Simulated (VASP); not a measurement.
# Os4C in VASP: single point with PBEsol

Aim: the single point of Os4C with PBEsol.

Program: VASP 6.6.1. These are calculated values, not measurements. Logs are shortened: lines on timing, memory, paths and dates and some standing lists are left out, and cuts for length are marked.

**1. The cell of the first run**

The cell holds a slab with vacuum, 5 atoms: a = 2.701 Å, b = 2.701 Å, c = 24.730 Å, α = 90.00°, β = 90.00°, γ = 90.00°.

**2. Single point, PBEsol**

INCAR

```
  PREC = Accurate
  ENCUT = 520
  EDIFF = 1E-6
  ISMEAR = 0
  SIGMA = 0.1
  LREAL = F
  LASPH = T
  NELM = 100
  ALGO = Normal
  ISIF = 2
  LWAVE = F
  LCHARG = T
  LDIPOL = T
  IDIPOL = 3
  DIPOL = 0.5 0.5 0.494
  GGA = PS
  LELF = T
  LVHAR = T
  LVACPOTAV = T
  NBANDS = 26
```

KPOINTS

```
Automatic mesh
0
Gamma
  11 11 1
```

POSCAR

```
Os4C
1.0
    2.7013757168      0.0000000000      0.0000000000
    0.0000000000      2.7013757168      0.0000000000
    0.0000000000      0.0000000000     24.7304832636
Os C
4 1
Direct
    0.5000000000      0.5000000000      0.3437053740
    0.0000000000      0.0000000000      0.4209445071
    0.5000000000      0.5000000000      0.4976136954
    0.0000000000      0.0000000000      0.5778538171
    0.0000000000      0.5000000000      0.6294043568
```

Potentials or basis: VASP PAW PBE potentials, release 64 (Os, C).

On the command line:

```sh
> cat potpaw_PBE.64/Os/POTCAR potpaw_PBE.64/C/POTCAR > POTCAR
> mpirun -np 1 vasp_std > vasp.out
```

OUTCAR:

```text
PREC = Accurate
   ENCUT = 520
   EDIFF = 1E-6
   ISMEAR = 0
   LREAL = F
   LASPH = T
   NELM = 100
   ISIF = 2
   GGA = PS

 ion  position               nearest neighbor table
   1  0.500  0.500  0.344-   2 2.70   2 2.70   2 2.70   2 2.70
   2  0.000  0.000  0.421-   3 2.69   3 2.69   3 2.69   3 2.69   1 2.70   1 2.70   1 2.70   1 2.70

   3  0.500  0.500  0.498-   2 2.69   2 2.69   2 2.69   2 2.69   4 2.75   4 2.75   4 2.75   4 2.75

   4  0.000  0.000  0.578-   5 1.86   5 1.86   3 2.75   3 2.75   3 2.75   3 2.75
   5  0.000  0.500  0.629-   4 1.86   4 1.86

  LATTYP: Found a simple tetragonal cell.
 ALAT       =     2.7013757168
 C/A-ratio  =     9.1547736621

  Lattice vectors:

 A1 = (   2.7013757168,   0.0000000000,   0.0000000000)
 A2 = (   0.0000000000,   2.7013757168,   0.0000000000)
 A3 = (   0.0000000000,   0.0000000000,  24.7304832636)

Analysis of symmetry for initial positions (statically):
=====================================================================
 Subroutine PRICEL returns:
 Original cell was already a primitive cell.

 Routine SETGRP: Setting up the symmetry group for a
 simple tetragonal supercell.

 Subroutine GETGRP returns: Found  4 space group operations
 (whereof  4 operations were pure point group operations)
 out of a pool of 16 trial point group operations.

The static configuration has the point symmetry C_2v.

Analysis of symmetry for dynamics (positions and initial velocities):
=====================================================================
 Subroutine PRICEL returns:
 Original cell was already a primitive cell.

 Routine SETGRP: Setting up the symmetry group for a
 simple tetragonal supercell.

 Subroutine GETGRP returns: Found  4 space group operations
 (whereof  4 operations were pure point group operations)
 out of a pool of 16 trial point group operations.

The dynamic configuration has the point symmetry C_2v.

 Subroutine INISYM returns: Found  4 space group operations
 (whereof  4 operations are pure point group operations),
 and found     1 'primitive' translations

----------------------------------------------------------------------------------------

                                     Primitive cell

  volume of cell :     180.4690

  direct lattice vectors                    reciprocal lattice vectors
     2.701375717  0.000000000  0.000000000     0.370181754  0.000000000  0.000000000
     0.000000000  2.701375717  0.000000000     0.000000000  0.370181754  0.000000000
     0.000000000  0.000000000 24.730483264     0.000000000  0.000000000  0.040435926

  length of vectors
     2.701375717  2.701375717 24.730483264     0.370181754  0.370181754  0.040435926

  position of ions in fractional coordinates (direct lattice)
     0.500000000  0.500000000  0.343705374
     0.000000000  0.000000000  0.420944507
     0.500000000  0.500000000  0.497613695
     0.000000000  0.000000000  0.577853817
     0.000000000  0.500000000  0.629404357

  ion indices of the primitive-cell ions
   primitive index   ion index
                 1           1
                 2           2
                 3           3
                 4           4
                 5           5

----------------------------------------------------------------------------------------

 KPOINTS: Automatic mesh

Automatic generation of k-mesh.
 Grid dimensions read from file:
 generate k-points for:   11   11    1

 Generating k-lattice:

  Cartesian coordinates                     Fractional coordinates (reciprocal lattice)
     0.033652887  0.000000000  0.000000000     0.090909091  0.000000000  0.000000000
     0.000000000  0.033652887  0.000000000     0.000000000  0.090909091  0.000000000
     0.000000000  0.000000000  0.040435926     0.000000000  0.000000000  1.000000000

  Length of vectors
     0.033652887  0.033652887  0.040435926

  Shift w.r.t. Gamma in fractional coordinates (k-lattice)
     0.000000000  0.000000000  0.000000000

 Subroutine IBZKPT returns following result:
 ===========================================

 Found     36 irreducible k-points:

 Following reciprocal coordinates:
            Coordinates               Weight
  0.000000  0.000000  0.000000      1.000000
  0.090909  0.000000  0.000000      2.000000
  0.000000  0.090909  0.000000      2.000000
  0.181818  0.000000  0.000000      2.000000
  0.000000  0.181818  0.000000      2.000000
  0.272727  0.000000  0.000000      2.000000
[... 16 lines left out ...]
 -0.181818  0.272727  0.000000      4.000000
  0.363636  0.181818  0.000000      4.000000
 [... further k-points ...]
   k-points           NKPTS =     36   k-points in BZ     NKDIM =     36   number of bands    NBANDS=     26
   number of dos      NEDOS =    301   number of ions     NIONS =      5
   total plane-waves  NPLWV =  76800
   dimension x,y,z NGX =    20 NGY =   20 NGZ =  192
   dimension x,y,z NGXF=    40 NGYF=   40 NGZF=  384
   ions per type =               4   1
   NGX,Y,Z   is equivalent  to a cutoff of  12.31, 12.31, 12.91 a.u.
   NGXF,Y,Z  is equivalent  to a cutoff of  24.62, 24.62, 25.81 a.u.
 SYSTEM =  unknown system
   PREC   = accura    normal or accurate (medium, high low for compatibility)
   ISTART =      0    job   : 0-new  1-cont  2-samecut
   ICHARG =      2    charge: 1-file 2-atom 10-const
   ISPIN  =      1    spin polarized calculation?
   LNONCOLLINEAR =      F non collinear calculations
   LSORBIT =      F    spin-orbit coupling
   LASPH  =      T    aspherical Exc in radial PAW
   ENCUT  =  520.0 eV  38.22 Ry    6.18 a.u.   5.02  5.02 45.98*2*pi/ulx,y,z
   NELM   =    100;   NELMIN=  2; NELMDL= -5     # of ELM steps
   EDIFF  = 0.1E-05   stopping-criterion for ELM
   LREAL  =      F    real-space projection
   EDIFFG = 0.1E-04   stopping-criterion for IOM
   NSW    =      0    number of steps for IOM
   IBRION =     -1    ionic relax: 0-MD 1-quasi-New 2-CG
   NFREE  =      0    steps in history (QN), initial steepest desc. (CG)
   ISIF   =      2    stress and relaxation
   ISYM   =      2    0-nonsym 1-usesym 2-fastsym
   POTIM  = 0.5000    time-step for ionic-motion
   TEBEG  =    0.0;   TEEND  =   0.0 temperature during run
   PSTRESS=    0.0 pullay stress
   NELECT =      36.0000    total number of electrons
   NUPDOWN=      -1.0000    fix difference up-down
   EMIN   =  10.00;   EMAX   =-10.00  energy-range for DOS
   EFERMI =   0.00;   METHOD = LEGACY
   ISMEAR =     0;   SIGMA  =   0.10  broadening in eV -4-tet -1-fermi 0-gaus
   EFERMI_NEDOS =   21; number of points for ismear=-14 and -15
   IALGO  =     38    algorithm
   IMIX   =      4    mixing-type and parameters
     AMIX     =   0.40;   BMIX     =  1.00
     AMIX_MAG =   1.60;   BMIX_MAG =  1.00
  volume/ion in A,a.u.               =      36.09       243.57
  Fermi-wavevector in a.u.,A,eV,Ry     =   0.956551  1.807619 12.449193  0.914990
  Thomas-Fermi vector in A             =   2.085489
   LORBIT       =      0    0 simple, 1 ext, 2 COOP (PROOUT), +10 PAW based schemes
   GGA     = PS    functional components
   LHFCALC =     F    Hartree Fock is set to
   AEXX    =    0.0000 exact exchange contribution
   IVDW    =     0    specifies the selected vdW correction
   LEPSILON=     F    determine dielectric tensor
   LRPA    =     F    only Hartree local field effects (RPA)
 non-spin polarized calculation
 Gauss-broadening in eV      SIGMA  =   0.10
  energy-cutoff  :      520.00
  volume of cell :      180.47
 maximum number of plane-waves:      4905
   NGX = 11   NGY = 11   NGZ = 91

 dipolmoment           0.000000      0.000000     -0.015234 electrons x Angstroem

 number of electron      35.9999995 magnetization

 dipolmoment           0.000000      0.000000      0.028097 electrons x Angstroem

 Free energy of the ion-electron system (eV)
  ---------------------------------------------------
  ext. energy  EPLUGINS =         0.00000000
  ---------------------------------------------------
  free energy    TOTEN  =       -52.39632527 eV

  energy without entropy =      -52.37130558  energy(sigma->0) =      -52.38381543

 E-fermi :  -0.5838     XC(G=0):  -5.6651

 val. band max:       -0.5963796186   @ k =   0.3636   0.3636   0.0000
 cond. band min:      -0.5749727660   @ k =   0.4545   0.4545   0.0000
 fundamental gap:      0.0214068526
 Fermi energy:        -0.5837784713

 k-point     1 :       0.0000    0.0000    0.0000
  band No.  band energies     occupation
      1     -13.4057      2.00000
      2     -10.5094      2.00000
      3      -8.4524      2.00000
      4      -7.6934      2.00000
      5      -7.3420      2.00000
      6      -7.1629      2.00000
[... 18 lines left out ...]
     25       1.3735      0.00000
     26       1.6565      0.00000

 k-point     2 :       0.0909    0.0000    0.0000
  band No.  band energies     occupation
      1     -13.2919      2.00000
      2     -10.2850      2.00000
      3      -8.2703      2.00000
      4      -7.5223      2.00000
      5      -7.1667      2.00000
      6      -7.0062      2.00000
[... 18 lines left out ...]
     25       1.7042      0.00000
     26       2.4235      0.00000

 k-point     3 :       0.0000    0.0909    0.0000
  band No.  band energies     occupation
      1     -13.2210      2.00000
      2     -10.3016      2.00000
      3      -8.2918      2.00000
      4      -7.5142      2.00000
      5      -7.1839      2.00000
      6      -6.9643      2.00000
[... 18 lines left out ...]
     25       1.7786      0.00000
     26       2.5998      0.00000

 k-point     4 :       0.1818    0.0000    0.0000
  band No.  band energies     occupation
      1     -12.9805      2.00000
      2      -9.6752      2.00000
      3      -7.8884      2.00000
      4      -7.1827      2.00000
      5      -6.8629      2.00000
      6      -6.4017      2.00000
[... 18 lines left out ...]
     25       1.8460      0.00000
     26       2.7875      0.00000

 k-point     5 :       0.0000    0.1818    0.0000
  band No.  band energies     occupation
      1     -12.7569      2.00000
      2      -9.7600      2.00000
      3      -8.0527      2.00000
      4      -7.1006      2.00000
      5      -6.6684      2.00000
      6      -6.6318      2.00000
[... 18 lines left out ...]
     25       1.9076      0.00000
     26       3.8054      0.00000

 k-point     6 :       0.2727    0.0000    0.0000
  band No.  band energies     occupation
      1     -12.5500      2.00000
      2      -8.8758      2.00000
      3      -7.6530      2.00000
      4      -6.8391      2.00000
      5      -6.6214      2.00000
      6      -5.5190      2.00000
[... 427 lines left out ...]
 k-point    21 :       0.1818    0.1818    0.0000
  band No.  band energies     occupation
      1     -12.3698      2.00000
      2      -8.9100      2.00000
      3      -7.2900      2.00000
      4      -6.4863      2.00000
      5      -6.0103      2.00000
      6      -5.7823      2.00000
[... 18 lines left out ...]
     25       2.9290      0.00000
     26       3.4497      0.00000

 k-point    22 :       0.2727    0.1818    0.0000
  band No.  band energies     occupation
      1     -11.9635      2.00000
      2      -8.1118      2.00000
      3      -6.9590      2.00000
      4      -6.1638      2.00000
      5      -5.9354      2.00000
      6      -5.6606      2.00000
[... 18 lines left out ...]
     25       2.8003      0.00000
     26       3.9180      0.00000

 k-point    23 :      -0.1818    0.2727    0.0000
  band No.  band energies     occupation
      1     -11.9257      2.00000
      2      -8.2925      2.00000
      3      -7.1586      2.00000
      4      -6.0668      2.00000
      5      -5.8251      2.00000
      6      -5.5726      2.00000
[... 18 lines left out ...]
     25       3.1539      0.00000
     26       3.6777      0.00000

 k-point    24 :       0.3636    0.1818    0.0000
  band No.  band energies     occupation
      1     -11.5327      2.00000
      2      -7.4378      2.00000
      3      -7.0194      2.00000
      4      -6.2745      2.00000
      5      -6.1942      2.00000
      6      -5.9044      2.00000
[... 18 lines left out ...]
     25       2.6343      0.00000
     26       4.5953      0.00000

 [... further k-points ...]
[... 5 lines left out ...]
  --------------------------------------------------------------------------------------
  -------------------------------------------------------------------------------------
  Total       -1.4616729      4.2751741     -1.4000035      0.0000000      0.0000000      0.0000000
  in kB      -12.9765187     37.9543713    -12.4290268      0.0000000      0.0000000      0.0000000
  external PRESSURE =       4.1829420 kB  Pullay stress =       0.0000000 kB

 VOLUME and BASIS-vectors are now :
 -----------------------------------------------------------------------------
  energy-cutoff  :      520.00
  volume of cell :      180.47
      direct lattice vectors                 reciprocal lattice vectors
     2.701375717  0.000000000  0.000000000     0.370181754  0.000000000  0.000000000
     0.000000000  2.701375717  0.000000000     0.000000000  0.370181754  0.000000000
     0.000000000  0.000000000 24.730483264     0.000000000  0.000000000  0.040435926

 POSITION                                       TOTAL-FORCE (eV/Angst)
 -----------------------------------------------------------------------------------
      1.35069      1.35069      8.50000         0.000000      0.000000      1.096126
      0.00000      0.00000     10.41016         0.000000      0.000000     -1.127198
      1.35069      1.35069     12.30623         0.000000      0.000000     -0.031271
      0.00000      0.00000     14.29060         0.000000      0.000000     -0.379944
      0.00000      1.35069     15.56547         0.000000      0.000000      0.442287
 -----------------------------------------------------------------------------------
    total drift:                                0.000000      0.000000     -0.000230

  FREE ENERGIE OF THE ION-ELECTRON SYSTEM (eV)
  ---------------------------------------------------
  free  energy   TOTEN  =       -52.3963252726 eV

  energy  without entropy=      -52.3713055848  energy(sigma->0) =      -52.38381543

 vacuum level on the upper side and lower side of the slab         5.476         4.780
```

Wall time 5.7 min (1 thread of Intel Xeon Platinum 8375C at 2.90GHz (Ice Lake), shared host); peak memory 0.35 GiB.

What came out:

```yaml
Free_energy: -52.3963 eV
Largest_force: 1.127 eV/Å
Band_gap_on_the_k_mesh: zero (bands 18 and 19 overlap by 2.27 eV)
```

Forces on the atoms (eV/Å):
```
Os   0.000  0.000  1.096
Os   0.000  0.000 -1.127
Os   0.000  0.000 -0.031
Os   0.000  0.000 -0.380
C    0.000  0.000  0.442
```

Caveat: the PAW data sets were made with another functional, which shifts forces and pressure a little; spin-orbit coupling is left out, which moves the levels of the heavy elements.

The gap in the log of VASP goes by the Fermi energy; the results here count the filled bands.